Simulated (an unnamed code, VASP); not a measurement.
**Cross-check of LiBr (Fm-3m) between VASP and the unnamed code**

One calculation is typed for both programs; each brings its own data sets. How far apart do they land? The cell is taken from a series of runs on this material, whose earlier steps may have relaxed, scaled, displaced or heated it; both programs get it as it stands.

Calculated with the unnamed code; plane waves, with VASP 6.6.1 beside it; HSE06.

### Step 1. The starting structure

It takes space group Fm-3m (No. 225, cubic). Conventional cell: a = 5.413 Å, b = 5.413 Å, c = 5.413 Å, α = 90.00°, β = 90.00°, γ = 90.00°. Nearest to Li lie 6 Br at 2.71 Å. Br has 6 Li at 2.71 Å nearest. Farther neighbours and most contacts between anions are not listed.

### Step 2. The unnamed code: single point, HSE06

The unnamed code runs on its PAW soft_1 files.

A single point takes one fixed geometry, so differences don't come from the geometry; what else differs is listed under the comparison.

input.yaml reads:

```yaml
crystal:
  lattice:
    - [0.0, 2.7062539496, 2.7062539496]
    - [2.7062539496, 0.0, 2.7062539496]
    - [2.7062539496, 2.7062539496, 0.0]
  atoms:
    - { symbol: Li, position: [0.0, 0.0, 0.0] }
    - { symbol: Br, position: [0.5, 0.5, 0.5] }
basis:
  ecutwfc: 420
  xc_grid: 2
hamiltonian:
  xc: hse06
  pseudopotentials: { kind: paw, paw: { folder: soft_1 } }
kpoints:
  mp_grid: { grid: [6, 6, 6] }
scf:
  occupations: { method: fermi_dirac, width: 0.01 }
  max_iter: 150
output:
  forces: true
  stress: true
checkpoint:
  write: "../hse06.run"
  compress: false
  write_wavefunctions: false
  write_every: 100000
```

Launch:

```
$ dft run input.yaml --threads 8 --pin off --max-ram 15073MiB --backend cpu --events-out ev --progress --plain --runs-dir out
```

Numbers of over 12 decimals in the logs are rounded to 6 here.

Output:

```text
Warning: output.stress: scf.convergence.dr2_threshold = 1e-7 eV (the SCF's general default) is looser than the 2e-10 eV advised for a printed stress (1e-10 eV for each atom of the cell: 2). What an SCF threshold leaves in a stress goes as its square root, and in the free energy as the threshold itself, and one threshold admits the most on a small cell: [figures from the program's tests cut] Set scf.convergence.dr2_threshold to 2e-10 eV or tighter. The threshold is an SCF's pass mark: one that does not reach it within its budget of iterations ends unconverged, or closes short of it on a stop that the run arms, and scf.convergence.dr2_threshold's page says what that costs each kind of run
Warning: output.stress: scf.exx.energy_threshold = 1e-6 eV is looser than the 2e-8 eV advised for a stress under a hybrid functional (1e-8 eV for each atom of the cell: 2). Every SCF of the exchange loop can meet its threshold on dr2 while the loop round them stops early: no threshold on dr2 bounds what that leaves in the stress. Set scf.exx.energy_threshold to 2e-8 eV or tighter. The threshold is the loop's pass mark: a loop that does not reach it within its budget of cycles ends unconverged, and scf.exx.energy_threshold's page has the law
Engine: dft, aarch64-unknown-linux-gnu
Pseudopotentials: kind: paw
Pseudopotential: Li, paw, valence charge 3, recommended cutoff 420 eV (normal), soft_1/Li.paw
Pseudopotential: Br, paw, valence charge 7, recommended cutoff 420 eV (normal), soft_1/Br.paw
Functional definition: HSE06
  parameter a = 0.25
  parameter omega = 0.11/bohr
  exchange = pbe_x - a*pbe_x_sr(omega) + a*exact_x_sr(omega)
  correlation = pbe_c
Crystal: 2 atoms, lattice volume = 39.640 Å³
Basis set: ecut = 420 eV, 749 PW (Γ), exchange–correlation on 54×54×54 points (8 copies of the dense FFT grid, shifted against one another)
Bands: 9, of which v1, the nominal top of the filled ones, is band 5 counted from 1 (4 counted from 0)
Symmetry: 48 space group operations
Space group: Fm-3m (ITA 225), of the structure as read, at distance tolerance 3.4e-5 Å
k-points: 16 of 216
Non-local potential: Li, projectors of the file, l = 0: 3, l = 1: 2, l = 2: 1
Non-local potential: Br, projectors of the file, l = 0: 2, l = 1: 2, l = 2: 2
PAW form: soft (Blöchl's): semilocal exchange-correlation on the pseudo side does not see the compensation charge
PAW frozen core: Br, regenerated for the run's functional, and the local potential with it (the file was generated under x = pbe(κ = 0.804, μ = 0.219515), c = pbe(β = 0.066725))
PAW one-centre angular grid: Li, 110 points (default); XC on 160 Gauss nodes
PAW one-centre angular grid: Br, 110 points (default); XC on 64 Gauss nodes
Initial density: superposition of atomic densities (chi_scale 0.1, normalization cell, long waves kept (reshape's long-wave potential 0.00 eV rms))
Initial wavefunctions: pseudopotential atomic-orbital guess
Functional: x = pbe(κ = 0.804, μ = 0.219515), c = pbe(β = 0.066725), warm-up for x = pbe(κ = 0.804, μ = 0.219515) + 0.25 (exact − pbe) at short range (hse, ω = 0.207870 Å⁻¹), c = pbe(β = 0.066725); HSE06 as pw.x's `hse` composes it (authors' and Libxc's form: `xc: wpbeh`)
SCF iter   1: F=—  HF=-2990.965585 eV  |F-HF|=—  |Δ(HF+E_count)|=         —  Δρ=2.50e-2  dr2=1.92e-1  ethr=1.00e-1  ⟨swp⟩=5.7  Hψ=509  notcnv=0
preconditioner: auto → none  [insulator: Δε(μ)=4.761 eV  Ē_g=12.841 eV  σ=0.010 eV  W_gap=1.00  n_scr=8 (ndim 8)  ℏωp=16.7 eV  f_vac=0.000  D(μ)=0.00/eV (n_scr^D=0)]
SCF iter   2: F=—  HF=-2990.951349 eV  |F-HF|=—  |Δ(HF+E_count)|=   1.42e-2  Δρ=1.18e-2  dr2=3.60e-2  ethr=1.92e-3  ⟨swp⟩=3.6  Hψ=372  notcnv=0
iter 3 solved again at ethr=9.29e-6 eV; its pass at ethr=3.60e-4 eV (dr2=9.29e-4 eV) is discarded
SCF iter   3: F=-2990.956727 eV  HF=-2990.956371 eV  |F-HF|=3.56e-4  |Δ(HF+E_count)|=   5.02e-3  Δρ=1.95e-3  dr2=9.49e-4  ethr=9.29e-6  ⟨swp⟩=3.1  Hψ=675  notcnv=0
SCF 1 stopped early in 3 iterations: F = -2990.956727 eV  dr2 = 9.49e-4
  greatest PAW one-centre occupation: 0.999 electrons in one spin orbital (limit 2), on the Li atom at site 0 (counted from 0), in its partial waves of l = 0
Initial density: handed on by an earlier stage of this run
Initial wavefunctions: those handed on with the density
Functional: x = pbe(κ = 0.804, μ = 0.219515) + 0.25 (exact − pbe) at short range (hse, ω = 0.207870 Å⁻¹), c = pbe(β = 0.066725); HSE06 as pw.x's `hse` composes it (authors' and Libxc's form: `xc: wpbeh`)
Exchange kernel: α = 0.2500, screened, ω = 0.2079 Å⁻¹, Wigner–Seitz truncation, v(0) = 1046.3773 eV·Å³, q-mesh 6×6×6, nearest image of the exchange supercell L = 22.96 Å, pair-density grid 15×15×15, without the augmentation charges, whose exchange is taken in its separable form by FFT convolution over the k-point mesh (sized by the pseudopotential files, 24×24×24 at the most), smooth part of the exact exchange by density-matrix convolution
Frozen-core exchange: fock
SCF iter   1: F=—  HF=-2993.047076 eV  |F-HF|=—  |Δ(HF+E_count)|=         —  Δρ=4.14e-3  dr2=4.07e-3  ethr=9.49e-5  ⟨swp⟩=4.7  Hψ=513  notcnv=0
preconditioner: auto → none  [insulator: Δε(μ)=6.326 eV  Ē_g=14.808 eV  σ=0.010 eV  W_gap=1.00  n_scr=8 (ndim 8)  ℏωp=16.7 eV  f_vac=0.001  D(μ)=0.00/eV (n_scr^D=0)]
SCF iter   2: F=—  HF=-2993.047233 eV  |F-HF|=—  |Δ(HF+E_count)|=   1.58e-4  Δρ=1.79e-3  dr2=9.31e-4  ethr=3.70e-5  ⟨swp⟩=2.0  Hψ=288  notcnv=0
SCF iter   3: F=—  HF=-2993.048897 eV  |F-HF|=—  |Δ(HF+E_count)|=   1.66e-3  Δρ=3.55e-4  dr2=1.03e-4  ethr=7.51e-6  ⟨swp⟩=3.2  Hψ=356  notcnv=0  defer=1
SCF iter   4: F=—  HF=-2993.048869 eV  |F-HF|=—  |Δ(HF+E_count)|=   2.74e-5  Δρ=4.20e-5  dr2=1.98e-6  ethr=8.88e-7  ⟨swp⟩=3.0  Hψ=269  notcnv=0
SCF iter   5: F=-2993.048881 eV  HF=-2993.048884 eV  |F-HF|=3.45e-6  |Δ(HF+E_count)|=   1.50e-5  Δρ=2.82e-5  dr2=6.04e-7  ethr=2.32e-9  ⟨swp⟩=4.0  Hψ=395  notcnv=0
SCF 2 stopped early in 5 iterations: F = -2993.048881 eV  dr2 = 6.04e-7
hybrid outer 1: dexx = +1.852e-3 eV, tail = 5.34e-6 eV
Exchange kernel: α = 0.2500, screened, ω = 0.2079 Å⁻¹, Wigner–Seitz truncation, v(0) = 1046.3773 eV·Å³, q-mesh 6×6×6, nearest image of the exchange supercell L = 22.96 Å, pair-density grid 15×15×15, without the augmentation charges, whose exchange is taken in its separable form by FFT convolution over the k-point mesh (sized by the pseudopotential files, 24×24×24 at the most), smooth part of the exact exchange by density-matrix convolution
Frozen-core exchange: fock
SCF iter   1: F=—  HF=-2993.049000 eV  |F-HF|=—  |Δ(HF+E_count)|=         —  Δρ=1.69e-5  dr2=4.04e-8  ethr=2.67e-7  ⟨swp⟩=3.1  Hψ=328  notcnv=0
preconditioner: auto → none  [insulator: Δε(μ)=6.388 eV  Ē_g=14.834 eV  σ=0.010 eV  W_gap=1.00  n_scr=8 (ndim 8)  ℏωp=16.7 eV  f_vac=0.001  D(μ)=0.00/eV (n_scr^D=0)]
SCF iter   2: F=-2993.049000 eV  HF=-2993.049000 eV  |F-HF|=1.30e-9  |Δ(HF+E_count)|=   7.35e-8  Δρ=8.61e-6  dr2=1.04e-8  ethr=3.88e-10  ⟨swp⟩=3.9  Hψ=330  notcnv=0
SCF 3 converged in 2 iterations: F = -2993.049000 eV  dr2 = 1.04e-8
  Residual-converged pass: ⟨swp⟩=3.0  Hψ=261  notcnv=0  max |occ|·‖R‖ = 2.4e-6 eV (tolerance 2.4e-6 eV)  dr2=1.04e-8  dr2_onsite=1.33e-9  max |Δocc| = 0.0e0
hybrid outer 2: dexx = +5.460e-8 eV, tail = 2.47e-8 eV, Δε = 1.52e-3 eV (about 1.07e-4 eV left of the loop's levels)
hybrid SCF converged: 2 outer / 7 inner (+3 warm-up), last move |dexx| = 5.46e-8 eV, tail = 2.47e-8 eV
Stability not checked: this state was not tested for a lower state beside it, because the functional holds exact exchange (a hybrid, or Hartree-Fock), whose exchange loop this test does not read (fock_operator; see scf.lower_state_search)
Free energy (F): -2993.049000 eV
Frozen-core exchange: fock
Harris-Foulkes:  -2993.049000 eV  (|F-HF|=1.30e-9)
Internal energy: -2993.049000 eV  (E = F + TS)
E sigma→0 (E₀):  -2993.049000 eV
Fermi energy:    4.869100 eV
--- Per-component energies (eV) ---
  E_band       = -115.234831
  E_kinetic    = 148.968639
  E_local      = -289.868271  (includes V_loc(G=0)·N_el)
  E_nonlocal   = 31.433413
  E_hartree    = 77.837392
  E_xc         = -164.511950
  E_vxc        = -97.920942  (∫ρ·V_xc dr)
  E_exx        = -24.764639  (= α·E_x^exact, valence–valence)
  E_paw        = -2357.163512  (= ΣΔE_a)
  E_vpaw       = -13.993714  (= ΣTr[D̂ρ^β])
  E_aug_tail   = 0.000258  (compensation charges beyond the density's cutoff)
  E_ewald      = -414.617109
  E_core_change = -0.363221  (= ΣΔE_core)
  E_smearing   = -0.000000  (= −TS)
  E_closure    = 0.000000  (closes the sum)
  Σ components = -2993.049000   (vs F -2993.049000, Δ=4.55e-13)
--- Forces (eV/Å), atoms counted from 1 ---
  atom   1  Li     0.00000000    -0.00000000    -0.00000000
  atom   2  Br     0.00000000    -0.00000000    -0.00000000
  max |Σ_I F_I| component: 4.93e-30 eV/Å
--- Stress (GPa, compression-positive) ---
        0.993042      -0.000000       0.000000
       -0.000000       0.993042       0.000000
        0.000000       0.000000       0.993042
  P = ⅓ Tr σ = 0.9930 GPa (9.930 kbar)
--- Band table (eV; the first three rows and the last of 16) ---
  k-point 0: bands = ["-45.5586", "-13.0929", "1.6697", "1.6697", "1.6697", "8.0575"]
  k-point 1: bands = ["-45.5582", "-12.9557", "0.6075", "1.5843", "1.5843", "8.8471"]
  k-point 2: bands = ["-45.5575", "-12.6570", "-0.9996", "1.4274", "1.4274", "8.8127"]
  k-point 15: bands = ["-45.5562", "-12.2512", "-1.2804", "-0.2973", "0.3424", "10.1756"]
  guard bands above this table: 3 of the run's 9 bands. The solve was not asked for them (output.publish_guard_bands: true or output.eigenvalues: true publishes all)
```

Run time: 2.5 s. Hardware: 8 threads of Arm Neoverse V2, shared host; peak memory 0.85 GiB.

The run ends at a pressure of 0.99 GPa.

### Step 3. VASP: single point, HSE06

The same cell, functional, mesh and smearing now go to VASP, with its own data sets.

Lines of VASP's logs that name or quote its potential files are left out.

The run reads the wave functions of an earlier VASP run, which isn't shown here.

INCAR reads:

```
SYSTEM = LiBr
PREC = Accurate
ENCUT = 650
EDIFF = 1E-06
NELM = 100
ISMEAR = -1
SIGMA = 0.01
LREAL = .FALSE.
ALGO = Normal
LHFCALC = .TRUE.
AEXX = 0.25
GGA = PE
HFSCREEN = 0.208
LASPH = .TRUE.
NBANDS = 11
PRECFOCK = Fast
LORBIT = 11
LWAVE = .FALSE.
LCHARG = .FALSE.
KPAR = 8
ISIF = 2
```

POSCAR reads:

```
LiBr
1.0
    0.0000000000      2.7062539496      2.7062539496
    2.7062539496      0.0000000000      2.7062539496
    2.7062539496      2.7062539496      0.0000000000
Li Br
1 1
Direct
    0.0000000000      0.0000000000      0.0000000000
    0.5000000000      0.5000000000      0.5000000000
```

KPOINTS reads:

```
Automatic mesh
0
Gamma
6 6 6
0 0 0
```

Potentials, in the order of the species: Li_sv and Br (PBE family, release 64).

Launch:

```
$ mpirun -np 8 vasp_std
```

Output:

```text
[banner, memory and clock lines left out]
running    8 mpi-ranks, on    1 nodes
 distrk:  each k-point on    1 cores,    8 groups
 distr:  one band on    1 cores,    1 groups

 POSCAR found type information on POSCAR LiBr
 POSCAR found :  2 types and       2 ions
|                                                                             |
|           W    W    AA    RRRRR   N    N  II  N    N   GGGG   !!!           |
|           W    W   A  A   R    R  NN   N  II  NN   N  G    G  !!!           |
|           W    W  A    A  R    R  N N  N  II  N N  N  G       !!!           |
|           W WW W  AAAAAA  RRRRR   N  N N  II  N  N N  G  GGG   !            |
|           WW  WW  A    A  R   R   N   NN  II  N   NN  G    G                |
|           W    W  A    A  R    R  N    N  II  N    N   GGGG   !!!           |
|                                                                             |
|     For optimal performance we recommend to set                             |
|       NCORE = 2 up to number-of-cores-per-socket                            |
|     NCORE specifies how many cores store one orbital (NPAR=cpu/NCORE).      |
|     This setting can greatly improve the performance of VASP for DFT.       |
|     The default, NCORE=1 might be grossly inefficient on modern             |
|     multi-core architectures or massively parallel machines. Do your        |
|     Unfortunately you need to use the default for GW and RPA                |
|     calculations (for HF NCORE is supported but not extensively tested      |
|     yet).                                                                   |
|                                                                             |

 LDA part: xc-table for (Slater+PW92), standard interpolation
 found WAVECAR, reading the header
 POSCAR, INCAR and KPOINTS ok, starting setup
 FFT: planning ... GRIDC
 FFT: planning ... GRID_SOFT
 FFT: planning ... GRID
 reading WAVECAR
 the WAVECAR file was read successfully
 initial charge from wavefunction
 entering main loop
       N       E                     dE             d eps       ncg     rms          rms(c)
DAV:   1    -0.759776742417E+01   -0.75978E+01   -0.15255E-01   352   0.324E+00    0.440E-01
DAV:   2    -0.759906770959E+01   -0.13003E-02   -0.42013E-03   432   0.593E-01    0.312E-01
DAV:   3    -0.759888504762E+01    0.18266E-03   -0.16797E-04   440   0.112E-01    0.186E-01
DAV:   4    -0.759881870180E+01    0.66346E-04   -0.36063E-05   409   0.446E-02    0.111E-01
DAV:   5    -0.759879869645E+01    0.20005E-04   -0.14124E-05   488   0.287E-02    0.660E-02
DAV:   6    -0.759879326703E+01    0.54294E-05   -0.37230E-06   436   0.160E-02    0.390E-02
DAV:   7    -0.759879182181E+01    0.14452E-05   -0.13530E-06   391   0.102E-02    0.229E-02
DAV:   8    -0.759879153580E+01    0.28602E-06   -0.46876E-07   249   0.648E-03
   1 F= -.75987915E+01 E0= -.75987915E+01  d E =0.000000E+00
```

Parts of OUTCAR (step 3):

```text
ion  position               nearest neighbor table
   1  0.000  0.000  0.000-
   2  0.500  0.500  0.500-

  LATTYP: Found a face centered cubic cell.
 ALAT       =     5.4125078992

 Subroutine GETGRP returns: Found 48 space group operations
 (whereof 48 operations were pure point group operations)

The static configuration has the point symmetry O_h .

 Found     16 irreducible k-points:

   k-points           NKPTS =     16   k-points in BZ     NKDIM =    216   number of bands    NBANDS=     11

   dimension x,y,z NGX =    32 NGY =   32 NGZ =   32
   dimension x,y,z NGXF=    64 NGYF=   64 NGZF=   64

   ENCUT  =  650.0 eV  47.77 Ry    6.91 a.u.   7.96  7.96  7.96*2*pi/ulx,y,z

   NELECT =      10.0000    total number of electrons

 k-points in reciprocal lattice and weights: Automatic mesh
   0.00000000  0.00000000  0.00000000       0.005
   0.16666667  0.00000000  0.00000000       0.037
   0.33333333  0.00000000  0.00000000       0.037
   0.50000000  0.00000000  0.00000000       0.019
   0.16666667  0.16666667  0.00000000       0.028
   0.33333333  0.16666667  0.00000000       0.111
   0.50000000  0.16666667  0.00000000       0.111
  -0.33333333  0.16666667  0.00000000       0.111
  -0.16666667  0.16666667  0.00000000       0.056
[...]
-0.33333333  0.33333333  0.16666667       0.111
  -0.33333333  0.50000000  0.16666667       0.056

  exchange ACFDT corr.  =         0.00000000  see jH, gK, PRB 81, 115126

 average (electrostatic) potential at core
       1 -57.2089       2 -59.5653

 E-fermi :   0.2258

 k-point     1 :       0.0000    0.0000    0.0000
  band No.  band energies     occupation
      1     -47.3978      2.00000
      2     -14.9459      2.00000
      3      -0.1730      2.00000
      4      -0.1730      2.00000
      5      -0.1730      2.00000
      6       6.2125      0.00000
      7      11.6757      0.00000
      8      11.6757      0.00000
      9      11.6757      0.00000
     10      13.8025      0.00000
    ...

 k-point     2 :       0.1667    0.0000    0.0000
  band No.  band energies     occupation
      1     -47.3974      2.00000
      2     -14.8090      2.00000
      3      -1.2334      2.00000
      4      -0.2583      2.00000
      5      -0.2583      2.00000
      6       7.0017      0.00000
      7      10.7897      0.00000
      8      11.2240      0.00000
      9      11.2240      0.00000
     10      12.8885      0.00000
    ...

 k-point     3 :       0.3333    0.0000    0.0000
  band No.  band energies     occupation
      1     -47.3967      2.00000
      2     -14.5111      2.00000
      3      -2.8376      2.00000
      4      -0.4152      2.00000
      5      -0.4152      2.00000
      6       6.9705      0.00000
      7       9.7725      0.00000
      8       9.7725      0.00000
      9      12.1324      0.00000
     10      14.8250      0.00000
    ...

  Total        0.2124770      0.2124770      0.2124770      0.0000000      0.0000000      0.0000000
  in kB        8.5878993      8.5878993      8.5878993      0.0000000      0.0000000      0.0000000
  external PRESSURE =       8.5878993 kB  Pullay stress =       0.0000000 kB

  energy-cutoff  :      650.00
  volume of cell :       39.64
      direct lattice vectors                 reciprocal lattice vectors
     0.000000000  2.706253950  2.706253950    -0.184757236  0.184757236  0.184757236
     2.706253950  0.000000000  2.706253950     0.184757236 -0.184757236  0.184757236
     2.706253950  2.706253950  0.000000000     0.184757236  0.184757236 -0.184757236

 POSITION                                       TOTAL-FORCE (eV/Angst)
 -----------------------------------------------------------------------------------
      0.00000      0.00000      0.00000        -0.000000      0.000000     -0.000000
      2.70625      2.70625      2.70625         0.000000     -0.000000      0.000000
 -----------------------------------------------------------------------------------
    total drift:                               -0.000000     -0.000001     -0.000000

  FREE ENERGIE OF THE ION-ELECTRON SYSTEM (eV)
  ---------------------------------------------------
  free  energy   TOTEN  =        -7.5987915358 eV

  energy  without entropy=       -7.5987915358  energy(sigma->0) =       -7.59879154

 total charge
# of ion       s       p       d       tot
------------------------------------------
    1        2.005   0.036   0.000   2.041
    2        1.597   3.359   0.005   4.960
--------------------------------------------------
tot          3.602   3.395   0.005   7.001

[... 3 further parts left out ...]
```

The run ends at a pressure of 0.86 GPa.

### Step 4. Side by side

Known differences besides the potentials themselves: exact exchange at q = 0 is treated differently, which shows on coarse meshes; VASP keeps PBE cores, the unnamed code makes them for the functional; the cutoff is 420 eV in the unnamed code and 650 eV in VASP; VASP takes a coarser grid for exact exchange (PRECFOCK = Fast). Total energies have different zeros and are not compared.

Both answers:

| quantity | unnamed code | VASP | difference |
| --- | --- | --- | --- |
| pressure (GPa) | 0.99 | 0.86 | +0.13 |
| gap on the k mesh (eV) | 6.388 | 6.386 | +0.002 |

A gap on the mesh is an upper bound, since the band edges may lie between its points.

### Step 5. Summary of results

```
difference in gap on the k mesh (single point, HSE06) : 0.0022 eV
```

What this shows: The difference in gap on the k mesh is 0.0022 eV (single point, HSE06), within the 0.08 eV picked in this series as the mark of a large difference. Such differences can come from data sets, numerical settings and the points named under the comparisons, not from the functional's error against experiment.

[Lines on the potential files, build, host, timing and source positions are cut from VASP's logs without a mark.]

[Logs are printed without paths, hosts, clocks, repeated set-up lines and the standing remarks that a program may print on its own settings, such as how far it seeks lower states.]

[Hosts, paths, dates, database ids (printed as entryN), source tags and the programs' standing remarks are cut or masked in the printed files.]

[VASP runs that did not converge can be left out without a line of their own.]
